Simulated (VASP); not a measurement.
# ScGa3 (Pm-3m) in VASP: single point with r2SCAN+D4

Aim: the single point of ScGa3 with r2SCAN+D4.

Program: VASP 6.6.1. These are calculated values, not measurements. Logs are shortened: lines on timing, memory, paths and dates and some standing lists are left out, and cuts for length are marked.

## 1. The cell of the first run

The structure is cubic, space group Pm-3m (No. 221). The conventional cell has a = 4.095 Å, b = 4.095 Å, c = 4.095 Å, α = 90.00°, β = 90.00°, γ = 90.00°. Within 3.8 Å of Sc (site symmetry m-3m) lie 12 Ga at 2.90 Å. Ga (site symmetry 4/mmm) has 4 Sc at 2.90 Å and 8 Ga at 2.90 Å within 3.8 Å.

## 2. Single point, r2SCAN+D4

POSCAR

```
ScGa3
1.0
    4.0950000000      0.0000000000      0.0000000000
    0.0000000000      4.0950000000      0.0000000000
    0.0000000000      0.0000000000      4.0950000000
Sc Ga
1 3
Direct
    0.0000000000      0.0000000000      0.0000000000
    0.0000000000      0.5000000000      0.5000000000
    0.5000000000      0.0000000000      0.5000000000
    0.5000000000      0.5000000000      0.0000000000
```

INCAR.step1

```
SYSTEM = ScGa3
PREC     = Accurate       ! precision mode
ENCUT    = 520            ! plane-wave cutoff, eV
ISMEAR   = -1             ! smearing method
SIGMA    = 0.1            ! smearing width, eV
LREAL    = .FALSE.        ! projectors in reciprocal space
LASPH    = .TRUE.         ! aspherical terms in the spheres
NELM     = 80             ! most SCF steps
NBANDS   = 33             ! bands
GGA      = PE             ! functional
ALGO     = Normal         ! electronic algorithm
EDIFF    = 1E-4           ! SCF threshold, eV
LWAVE    = .TRUE.         ! write WAVECAR
LCHARG   = .FALSE.        ! write CHGCAR
```

INCAR.step2

```
SYSTEM = ScGa3
PREC     = Accurate       ! precision mode
ENCUT    = 520            ! plane-wave cutoff, eV
EDIFF    = 1E-7           ! SCF threshold, eV
ISMEAR   = -1             ! smearing method
SIGMA    = 0.1            ! smearing width, eV
LREAL    = .FALSE.        ! projectors in reciprocal space
LASPH    = .TRUE.         ! aspherical terms in the spheres
NELM     = 80             ! most SCF steps
ALGO     = Normal         ! electronic algorithm
ISIF     = 2              ! what is computed and relaxed
LWAVE    = .FALSE.        ! write WAVECAR
LCHARG   = .TRUE.         ! write CHGCAR
METAGGA  = R2SCAN         ! meta-GGA
LMIXTAU  = .TRUE.       
IVDW     = 13             ! dispersion correction
VDW_S6   = 1.0          
VDW_S8   = 0.6018749    
VDW_A1   = 0.51559235   
VDW_A2   = 5.77342911   
LELF     = .TRUE.         ! ELF
LVHAR    = .TRUE.       
NBANDS   = 33             ! bands
ISTART   = 1
```

KPOINTS

```
Automatic mesh
0
G
  6 6 6
  0 0 0
```

Potentials or basis: VASP PAW PBE potentials, release 64 (Sc_sv, Ga_d).

Command:

```bash
$ cat potpaw_PBE.64/Sc_sv/POTCAR potpaw_PBE.64/Ga_d/POTCAR > POTCAR
$ cp INCAR.step1 INCAR
$ mpirun -np 1 vasp_std > vasp.out
$ cp INCAR.step2 INCAR
$ mpirun -np 1 vasp_std > vasp.out
```

OUTCAR:

```text
SYSTEM = ScGa3
   PREC = Accurate
   ENCUT = 520
   EDIFF = 1E-7
   ISMEAR = -1
   LREAL = .FALSE.
   LASPH = .TRUE.
   NELM = 80
   ISIF = 2
   METAGGA = R2SCAN
   IVDW = 13
   ISTART = 1

 ion  position               nearest neighbor table
   1  0.000  0.000  0.000-   2 2.90   3 2.90   4 2.90   2 2.90   3 2.90   2 2.90   4 2.90   2 2.90
                             3 2.90   4 2.90   3 2.90   4 2.90
   2  0.000  0.500  0.500-   1 2.90   3 2.90   4 2.90   1 2.90   4 2.90   1 2.90   3 2.90   1 2.90
                             3 2.90   4 2.90   4 2.90   3 2.90
   3  0.500  0.000  0.500-   1 2.90   2 2.90   4 2.90   1 2.90   4 2.90   2 2.90   4 2.90   4 2.90
                             1 2.90   2 2.90   1 2.90   2 2.90
   4  0.500  0.500  0.000-   1 2.90   2 2.90   3 2.90   2 2.90   3 2.90   1 2.90   3 2.90   3 2.90
                             1 2.90   2 2.90   2 2.90   1 2.90

  LATTYP: Found a simple cubic cell.
 ALAT       =     4.0950000000

  Lattice vectors:

 A1 = (   4.0950000000,   0.0000000000,   0.0000000000)
 A2 = (   0.0000000000,   4.0950000000,   0.0000000000)
 A3 = (   0.0000000000,   0.0000000000,   4.0950000000)

Analysis of symmetry for initial positions (statically):
=====================================================================
 Subroutine PRICEL returns:
 Original cell was already a primitive cell.

 Routine SETGRP: Setting up the symmetry group for a
 simple cubic supercell.

 Subroutine GETGRP returns: Found 48 space group operations
 (whereof 48 operations were pure point group operations)
 out of a pool of 48 trial point group operations.

The static configuration has the point symmetry O_h .

Analysis of symmetry for dynamics (positions and initial velocities):
=====================================================================
 Subroutine PRICEL returns:
 Original cell was already a primitive cell.

 Routine SETGRP: Setting up the symmetry group for a
 simple cubic supercell.

 Subroutine GETGRP returns: Found 48 space group operations
 (whereof 48 operations were pure point group operations)
 out of a pool of 48 trial point group operations.

The dynamic configuration has the point symmetry O_h .

 Subroutine INISYM returns: Found 48 space group operations
 (whereof 48 operations are pure point group operations),
 and found     1 'primitive' translations

----------------------------------------------------------------------------------------

                                     Primitive cell

  volume of cell :      68.6692

  direct lattice vectors                    reciprocal lattice vectors
     4.095000000  0.000000000  0.000000000     0.244200244  0.000000000  0.000000000
     0.000000000  4.095000000  0.000000000     0.000000000  0.244200244  0.000000000
     0.000000000  0.000000000  4.095000000     0.000000000  0.000000000  0.244200244

  length of vectors
     4.095000000  4.095000000  4.095000000     0.244200244  0.244200244  0.244200244

  position of ions in fractional coordinates (direct lattice)
     0.000000000  0.000000000  0.000000000
     0.000000000  0.500000000  0.500000000
     0.500000000  0.000000000  0.500000000
     0.500000000  0.500000000  0.000000000

  ion indices of the primitive-cell ions
   primitive index   ion index
                 1           1
                 2           2
                 3           3
                 4           4

----------------------------------------------------------------------------------------

 KPOINTS: Automatic mesh

Automatic generation of k-mesh.
 Grid dimensions read from file:
 generate k-points for:    6    6    6

 Generating k-lattice:

  Cartesian coordinates                     Fractional coordinates (reciprocal lattice)
     0.040700041  0.000000000  0.000000000     0.166666667  0.000000000  0.000000000
     0.000000000  0.040700041  0.000000000     0.000000000  0.166666667  0.000000000
     0.000000000  0.000000000  0.040700041     0.000000000  0.000000000  0.166666667

  Length of vectors
     0.040700041  0.040700041  0.040700041

  Shift w.r.t. Gamma in fractional coordinates (k-lattice)
     0.000000000  0.000000000  0.000000000

 Subroutine IBZKPT returns following result:
 ===========================================

 Found     20 irreducible k-points:

 Following reciprocal coordinates:
            Coordinates               Weight
  0.000000  0.000000  0.000000      1.000000
  0.166667  0.000000  0.000000      6.000000
  0.333333  0.000000  0.000000      6.000000
  0.500000  0.000000  0.000000      3.000000
  0.166667  0.166667  0.000000     12.000000
  0.333333  0.166667  0.000000     24.000000
[... 12 lines left out ...]
  0.500000  0.500000  0.333333      6.000000
  0.500000  0.500000  0.500000      1.000000
   k-points           NKPTS =     20   k-points in BZ     NKDIM =     20   number of bands    NBANDS=     33
   number of dos      NEDOS =    301   number of ions     NIONS =      4
   total plane-waves  NPLWV =  27000
   dimension x,y,z NGX =    30 NGY =   30 NGZ =   30
   dimension x,y,z NGXF=    60 NGYF=   60 NGZF=   60
   ions per type =               1   3
   NGX,Y,Z   is equivalent  to a cutoff of  12.18, 12.18, 12.18 a.u.
   NGXF,Y,Z  is equivalent  to a cutoff of  24.36, 24.36, 24.36 a.u.
 SYSTEM =  ScGa3
   PREC   = accura    normal or accurate (medium, high low for compatibility)
   ISTART =      1    job   : 0-new  1-cont  2-samecut
   ICHARG =      0    charge: 1-file 2-atom 10-const
   ISPIN  =      1    spin polarized calculation?
   LNONCOLLINEAR =      F non collinear calculations
   LSORBIT =      F    spin-orbit coupling
   LASPH  =      T    aspherical Exc in radial PAW
   ENCUT  =  520.0 eV  38.22 Ry    6.18 a.u.   7.61  7.61  7.61*2*pi/ulx,y,z
   NELM   =     80;   NELMIN=  2; NELMDL=  0     # of ELM steps
   EDIFF  = 0.1E-06   stopping-criterion for ELM
   LREAL  =      F    real-space projection
   EDIFFG = 0.1E-05   stopping-criterion for IOM
   NSW    =      0    number of steps for IOM
   IBRION =     -1    ionic relax: 0-MD 1-quasi-New 2-CG
   NFREE  =      0    steps in history (QN), initial steepest desc. (CG)
   ISIF   =      2    stress and relaxation
   ISYM   =      2    0-nonsym 1-usesym 2-fastsym
   POTIM  = 0.5000    time-step for ionic-motion
   TEBEG  =    0.0;   TEEND  =   0.0 temperature during run
   PSTRESS=    0.0 pullay stress
   NELECT =      50.0000    total number of electrons
   NUPDOWN=      -1.0000    fix difference up-down
   EMIN   =  10.00;   EMAX   =-10.00  energy-range for DOS
   EFERMI =   0.00;   METHOD = LEGACY
   ISMEAR =    -1;   SIGMA  =   0.10  broadening in eV -4-tet -1-fermi 0-gaus
   EFERMI_NEDOS =   21; number of points for ismear=-14 and -15
   IALGO  =     38    algorithm
   IMIX   =      4    mixing-type and parameters
     AMIX     =   0.40;   BMIX     =  1.00
     AMIX_MAG =   1.60;   BMIX_MAG =  1.00
  volume/ion in A,a.u.               =      17.17       115.85
  Fermi-wavevector in a.u.,A,eV,Ry     =   1.472802  2.783192 29.513005  2.169145
  Thomas-Fermi vector in A             =   2.587772
   LORBIT       =      0    0 simple, 1 ext, 2 COOP (PROOUT), +10 PAW based schemes
   METAGGA = R2SCAN    functional components
   LHFCALC =     F    Hartree Fock is set to
   AEXX    =    0.0000 exact exchange contribution
   IVDW    =    13    specifies the selected vdW correction
   LEPSILON=     F    determine dielectric tensor
   LRPA    =     F    only Hartree local field effects (RPA)
 non-spin polarized calculation
  energy-cutoff  :      520.00
  volume of cell :       68.67
 maximum number of plane-waves:      1865
   NGX = 15   NGY = 15   NGZ = 15

 number of electron      50.0000070 magnetization

 Free energy of the ion-electron system (eV)
  ---------------------------------------------------
  ext. energy  EPLUGINS =         0.00000000
  ---------------------------------------------------
  free energy    TOTEN  =       -47.81327715 eV

  energy without entropy =      -47.77706960  energy(sigma->0) =      -47.79517338

 E-fermi :   6.4617     XC(G=0): -12.6138

 val. band max:        6.3672841088   @ k =   0.3333   0.3333   0.0000
 cond. band min:       6.6840569497   @ k =   0.5000   0.3333   0.1667
 fundamental gap:      0.3167728409
 Fermi energy:         6.4616545189

 k-point     1 :       0.0000    0.0000    0.0000
  band No.  band energies     occupation
      1     -45.0855      2.00000
      2     -22.7943      2.00000
      3     -22.7943      2.00000
      4     -22.7943      2.00000
      5      -9.2749      2.00000
      6      -9.2600      2.00000
[... 25 lines left out ...]
     32      11.5863      0.00000
     33      11.5863      0.00000

 k-point     2 :       0.1667    0.0000    0.0000
  band No.  band energies     occupation
      1     -45.0852      2.00000
      2     -22.8028      2.00000
      3     -22.7939      2.00000
      4     -22.7939      2.00000
      5      -9.2528      2.00000
      6      -9.2514      2.00000
[... 25 lines left out ...]
     32      11.8182      0.00000
     33      11.8182      0.00000

 k-point     3 :       0.3333    0.0000    0.0000
  band No.  band energies     occupation
      1     -45.0845      2.00000
      2     -22.8198      2.00000
      3     -22.7932      2.00000
      4     -22.7932      2.00000
      5      -9.2374      2.00000
      6      -9.1948      2.00000
[... 25 lines left out ...]
     32      11.1548      0.00000
     33      11.6220      0.00000

 k-point     4 :       0.5000    0.0000    0.0000
  band No.  band energies     occupation
      1     -45.0842      2.00000
      2     -22.8283      2.00000
      3     -22.7928      2.00000
      4     -22.7928      2.00000
      5      -9.2289      2.00000
      6      -9.1579      2.00000
[... 529 lines left out ...]
     32      11.1786      0.00000
     33      14.0698      0.00000

 k-point    19 :       0.5000    0.5000    0.3333
  band No.  band energies     occupation
      1     -45.0820      2.00000
      2     -22.8188      2.00000
      3     -22.8188      2.00000
      4     -22.8109      2.00000
      5      -9.1672      2.00000
      6      -9.1660      2.00000
[... 25 lines left out ...]
     32      10.3036      0.00000
     33      15.5451      0.00000

 k-point    20 :       0.5000    0.5000    0.5000
  band No.  band energies     occupation
      1     -45.0817      2.00000
      2     -22.8174      2.00000
      3     -22.8174      2.00000
      4     -22.8174      2.00000
      5      -9.1820      2.00000
      6      -9.1820      2.00000
[... 25 lines left out ...]
     32      10.3155      0.00000
     33      17.4377      0.00000

------------------------ aborting loop because EDIFF is reached ----------------------------------------

  DFT-D4 for vdW energy calculation

  Edisp (eV):   -0.62681

  FORCE on cell =-STRESS in cart. coord.  units (eV):
  Direction    XX          YY          ZZ          XY          YZ          ZX
  --------------------------------------------------------------------------------------
  -------------------------------------------------------------------------------------
  Total      -0.85154    -0.85154    -0.85154    -0.00000     0.00000     0.00000
  in kB     -19.86800   -19.86800   -19.86800    -0.00000     0.00000     0.00000
  external pressure =      -19.87 kB  Pullay stress =        0.00 kB

 VOLUME and BASIS-vectors are now :
 -----------------------------------------------------------------------------
  energy-cutoff  :      520.00
  volume of cell :       68.67
      direct lattice vectors                 reciprocal lattice vectors
     4.095000000  0.000000000  0.000000000     0.244200244  0.000000000  0.000000000
     0.000000000  4.095000000  0.000000000     0.000000000  0.244200244  0.000000000
     0.000000000  0.000000000  4.095000000     0.000000000  0.000000000  0.244200244

 POSITION                                       TOTAL-FORCE (eV/Angst)
 -----------------------------------------------------------------------------------
      0.00000      0.00000      0.00000         0.000000      0.000000      0.000000
      0.00000      2.04750      2.04750         0.000000      0.000000      0.000000
      2.04750      0.00000      2.04750         0.000000      0.000000      0.000000
      2.04750      2.04750      0.00000         0.000000      0.000000      0.000000
 -----------------------------------------------------------------------------------
    total drift:                                0.000000      0.000000     -0.000000

  FREE ENERGIE OF THE ION-ELECTRON SYSTEM (eV)
  ---------------------------------------------------
  free  energy   TOTEN  =       -48.4400854463 eV

  energy  without entropy=      -48.4038778982  energy(sigma->0) =      -48.42198167
```

It used 280 s of CPU time on 1 thread of AMD EPYC 7R13 Processor (Zen 3), on a shared host.

Results:

| Quantity | Value |
| --- | --- |
| Free energy | -48.4401 eV |
| Pressure | -2.0 GPa |
| Band gap on the k mesh | zero (band 25 reaches 6.86 eV, above the bottom of band 26 at 3.03 eV) |
| Dispersion energy per atom | -0.157 eV |

Caveat: the PAW data sets were made with another functional, which shifts forces and pressure a little; pairwise dispersion overbinds metals, which lowers pressure and volume.
